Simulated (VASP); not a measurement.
# TlCl (Fm-3m): band edges, masses and strain, part 3 of 3

Aim: the gap of TlCl, the masses at its band edges and their response to strain. The start is a computed cell from the Materials Project.

VASP 6.6.1, plane waves and PAW; the level of theory is named at each step.

So far, least gap on mesh and path (eV): step 3 (bands on a dense mesh) 2.14; step 8 (bands on the mesh of the strain series) 2.14; step 10 (bands of the strained cell, strain hydrostatic -0.5 %) 2.09; step 12 (bands of the strained cell, strain hydrostatic 0.5 %) 2.19; step 14 (bands of the strained cell, strain along x -0.5 %) 2.13.

### 16. Bands of the strained cell, strain along x 0.5 % (continued)

Electronic bands along the path, in eV, zero at the valence-band top; v1 is the highest filled band, c1 the lowest empty one:

```tsv
point	v4	v3	v2	v1	c1	c2	c3	c4
Γ	-4.13	-1.81	-1.81	-1.80	6.68	6.75	6.75	8.72
0.53 of the way	-4.48	-2.07	-2.04	-1.13	3.79	5.96	6.01	6.88
X	-3.62	-3.08	-2.29	-2.27	4.82	6.01	6.06	6.22
0.53 of the way	-4.02	-2.96	-2.40	-1.52	4.80	5.02	5.16	7.71
Y	-4.22	-2.69	-2.67	-0.91	4.20	4.81	4.85	9.54
0.53 of the way	-4.28	-2.80	-2.33	-1.09	4.17	4.75	5.14	8.51
S	-4.31	-2.84	-2.03	-1.33	4.15	4.74	5.40	8.01
0.53 of the way	-4.69	-2.06	-1.63	-0.73	3.64	5.14	5.37	9.22
Γ	-4.13	-1.81	-1.81	-1.80	6.68	6.75	6.75	8.72
0.47 of the way	-4.47	-2.01	-2.01	-1.06	3.86	6.06	6.06	7.09
Z	-3.62	-3.07	-2.28	-2.28	4.77	6.06	6.06	6.24
0.53 of the way	-3.91	-3.00	-2.20	-1.91	4.76	5.11	5.83	7.07
S1	-4.31	-2.84	-2.03	-1.33	4.15	4.74	5.40	8.01
0.53 of the way	-4.87	-2.11	-1.76	-0.49	2.82	4.71	4.85	9.30
N	-5.08	-1.64	-1.63	0.00	2.16	4.57	4.60	9.06
0.53 of the way	-4.71	-2.29	-2.00	-0.68	3.18	4.81	4.93	9.54
P	-4.20	-2.69	-2.69	-0.94	4.19	4.86	4.86	9.55
0.47 of the way	-4.29	-2.86	-2.05	-1.36	4.17	4.79	5.39	7.96
Y1	-4.22	-2.69	-2.67	-0.91	4.20	4.81	4.85	9.54
0.47 of the way	-4.02	-2.94	-2.42	-1.48	4.75	4.99	5.19	7.78
Z	-3.62	-3.07	-2.28	-2.28	4.77	6.06	6.06	6.24
jump to X	-3.62	-3.08	-2.29	-2.27	4.82	6.01	6.06	6.22
0.53 of the way	-4.00	-2.96	-2.43	-1.51	4.80	4.97	5.20	7.73
P	-4.20	-2.69	-2.69	-0.94	4.19	4.86	4.86	9.55
```

Of the projections kept (Tl, Cl), the largest for each band there; the rest of the weight can lie on other orbitals:

```tsv
point	v4	v3	v2	v1	c1	c2	c3	c4
Γ	Tl 0.88	Cl 0.98	Cl 0.98	Cl 0.98	Tl 0.92	Tl 0.91	Tl 0.91	Tl 1.00
X	Tl 0.99	Cl 0.89	Cl 0.94	Cl 0.94	Cl 0.60	Tl 0.69	Tl 0.68	Tl 1.00
Y	Tl 0.82	Cl 0.91	Cl 0.91	Cl 0.74	Tl 0.92	Cl 0.52	Cl 0.52	Tl 0.93
S	Tl 0.79	Cl 0.90	Cl 0.95	Cl 0.66	Tl 0.64	Cl 0.56	Tl 0.78	Tl 0.92
Γ	Tl 0.88	Cl 0.98	Cl 0.98	Cl 0.98	Tl 0.92	Tl 0.91	Tl 0.91	Tl 1.00
Z	Tl 0.99	Cl 0.89	Cl 0.94	Cl 0.94	Cl 0.60	Tl 0.69	Tl 0.69	Tl 1.00
```

The path shows a direct gap of 2.16 eV (valence top at N, conduction bottom at N).

### 17. Deformation of the gap

This step: gap under strain, LDA; plane waves and PAW (VASP 6.6.1).

The slopes are differences of the gaps above.

This step runs nothing: it gathers the runs above.

Linear strain along the axis, or along all three, without spin-orbit coupling; gaps are the least on mesh and path; a direction without two finished runs is left out; the two slopes differ by curvature, or where strain splits an edge or moves it to another point. Gap under strain:

```tsv
strain	gap at -0.5 % (eV)	gap unstrained (eV)	gap at +0.5 % (eV)	slope under compression (eV per unit strain)	slope under tension (eV per unit strain)
hydrostatic	2.091	2.143	2.193	10.4	9.96
along x	2.126	2.143	2.16	3.48	3.3
```

### 18. Orbitals for bands with HSE06

This step: PBE; plane waves and PAW (Tl_d, Cl) (VASP 6.6.1).

The hybrid starts from PBE orbitals, which saves many expensive cycles.

Contents of INCAR:

```
SYSTEM = TlCl
PREC = Accurate
ENCUT = 400
EDIFF = 1E-05
NELM = 100
ISMEAR = 0
SIGMA = 0.02
LREAL = .FALSE.
ALGO = Normal
GGA = PE
NBANDS = 16
LORBIT = 11
LWAVE = .TRUE.
LCHARG = .FALSE.
KPAR = 4
```

Contents of POSCAR:

```
TlCl
1.0
    0.0000000000      3.2195510000      3.2195510000
    3.2195510000      0.0000000000      3.2195510000
    3.2195510000      3.2195510000      0.0000000000
Tl Cl
1 1
Direct
    0.0000000000      0.0000000000      0.0000000000
    0.5000000000      0.5000000000      0.5000000000
```

Contents of KPOINTS:

```
Automatic mesh
0
Gamma
4 4 4
0 0 0
```

PAW data sets: Tl_d and Cl (LDA family, release 64).

Launch:

```sh
> mpirun -np 4 vasp_std
```

Run time: 3.4 s. Hardware: 4 MPI ranks of Intel Xeon 6975P-C (Granite Rapids), shared host; peak memory 0.61 GiB; 9.5 s of CPU time.

The PAW data sets were made with LDA, a small mismatch for this functional.

A gap read on the k-mesh alone can miss the band edges.

This step gave:

- bands: 16
- irreducible k-points: 8
- symmetry operations: 48
- free energy (TOTEN): -6.097 eV
- Fermi energy: 1.780 eV
- pressure: 0.7343 GPa
- gap on the k-mesh: 2.426 eV
- least direct gap on the k-mesh: 2.426 eV

At this level the gap is 2.43 eV on the k-mesh of the self-consistent run, which can miss the band edges.

### 19. Bands with HSE06

This step: HSE06; plane waves and PAW (Tl_d, Cl) (VASP 6.6.1).

A quarter of screened exact exchange corrects much of the semilocal gap error; its cost forces a coarser mesh.

Contents of INCAR:

```
SYSTEM = TlCl
PREC = Accurate
ENCUT = 400
EDIFF = 1E-06
NELM = 100
ISMEAR = 0
SIGMA = 0.02
LREAL = .FALSE.
ALGO = Normal
LHFCALC = .TRUE.
AEXX = 0.25
GGA = PE
HFSCREEN = 0.2
LASPH = .TRUE.
NBANDS = 16
PRECFOCK = Fast
LORBIT = 11
LWAVE = .FALSE.
LCHARG = .FALSE.
KPAR = 4
ISIF = 2
```

POSCAR is that of step 18.

KPOINTS is that of step 18.

Contents of KPOINTS_OPT:

```
Line mode
8
Line-mode
Reciprocal
  0.00000000   0.00000000   0.00000000 GAMMA
  0.50000000   0.00000000   0.50000000 X

  0.50000000   0.00000000   0.50000000 X
  0.50000000   0.25000000   0.75000000 W

  0.50000000   0.25000000   0.75000000 W
  0.37500000   0.37500000   0.75000000 K

  0.37500000   0.37500000   0.75000000 K
  0.00000000   0.00000000   0.00000000 GAMMA

  0.00000000   0.00000000   0.00000000 GAMMA
  0.50000000   0.50000000   0.50000000 L

  0.50000000   0.50000000   0.50000000 L
  0.62500000   0.25000000   0.62500000 U

  0.62500000   0.25000000   0.62500000 U
  0.50000000   0.25000000   0.75000000 W

  0.50000000   0.25000000   0.75000000 W
  0.50000000   0.50000000   0.50000000 L

  0.50000000   0.50000000   0.50000000 L
  0.37500000   0.37500000   0.75000000 K

  0.62500000   0.25000000   0.62500000 U
  0.50000000   0.00000000   0.50000000 X
```

The WAVECAR or CHGCAR of an earlier step is read.

Launch:

```sh
> mpirun -np 4 vasp_std
```

Run time: 40 s. Hardware: 4 MPI ranks.

The run ended with an error.

VASP's message: “internal error in CHECK_GEN_LAYOUT: G-vectors changed at ik:12 old: 1206 new: 1205”. No number of this run is used.

### 20. Bands with HSE06 (run 2)

INCAR is that of step 19.

POSCAR is that of step 19.

KPOINTS is that of step 19.

Launch:

```sh
> mpirun -np 4 vasp_std
```

Wall time 24 s (4 MPI ranks); peak memory 0.97 GiB.

The k-mesh is coarse for exact exchange; levels may shift by about 0.1 eV on a finer one. This run has no path, so its gap is read on the mesh alone, an upper bound where the band edges lie off the mesh.

This step gave:

```yaml
scf_cycles: 7
free_energy_toten: -7.293 eV
fermi_energy: 1.255 eV
pressure: 0.6298 GPa
least_gap_on_mesh_and_path: 3.199 eV
least_direct_gap_on_mesh_and_path: 3.199 eV
```

At this level the gap is 3.20 eV.

### 21. What came out

```
gap, LDA                                                                  : 2.14 eV
gap with spin-orbit coupling                                              : 1.99 eV
gap, HSE06 without spin-orbit coupling                                    : 3.20 eV
electron masses, over the table's valid entries, with spin-orbit coupling : 0.34 to 0.34 electron masses
hole masses, over the table's valid entries, with spin-orbit coupling     : 0.44 to 0.44 electron masses
mean electronic dielectric constant                                       : 4.50
```

**Reading.** In this Fm-3m structure the LDA gap is 2.14 eV and direct. Spin-orbit coupling changes the gap by -155 meV on the same mesh. HSE06, on a coarser mesh, gives 3.20 eV, 1.06 eV more. The masses of the two step lengths differ by up to 1 %, so the edges with valid masses are near parabolic there; other directions were not tested. The strain series leaves spin-orbit coupling out, which matters to this gap, so its slopes would differ with it. An edge lies off the Cartesian axes of reciprocal space, where x, y and z need not be principal axes, so masses along them can mix longitudinal and transverse values. Stretching all axes by 0.5 % moves the gap by +50 meV. Where a small direct gap sets a mass, a semilocal functional that makes the gap too small makes the mass too light; phonons, excitons and temperature are left out.

[Lines on the potential files, build, host, timing and source positions are cut from VASP's logs without a mark.]

[Logs are printed without paths, hosts, clocks, repeated set-up lines and the standing remarks that a program may print on its own settings, such as how far it seeks lower states.]

[Hosts, paths, dates, database ids (printed as entryN), source tags and the programs' standing remarks are cut or masked in the printed files.]

[In band tables of VASP the shares of atoms and orbitals are scaled to a sum of 1 inside the atoms' spheres.]

[Gaps and slopes under strain along one axis are those of the sampled path and mesh points; where strain splits equal valleys, another of them can be the edge.]
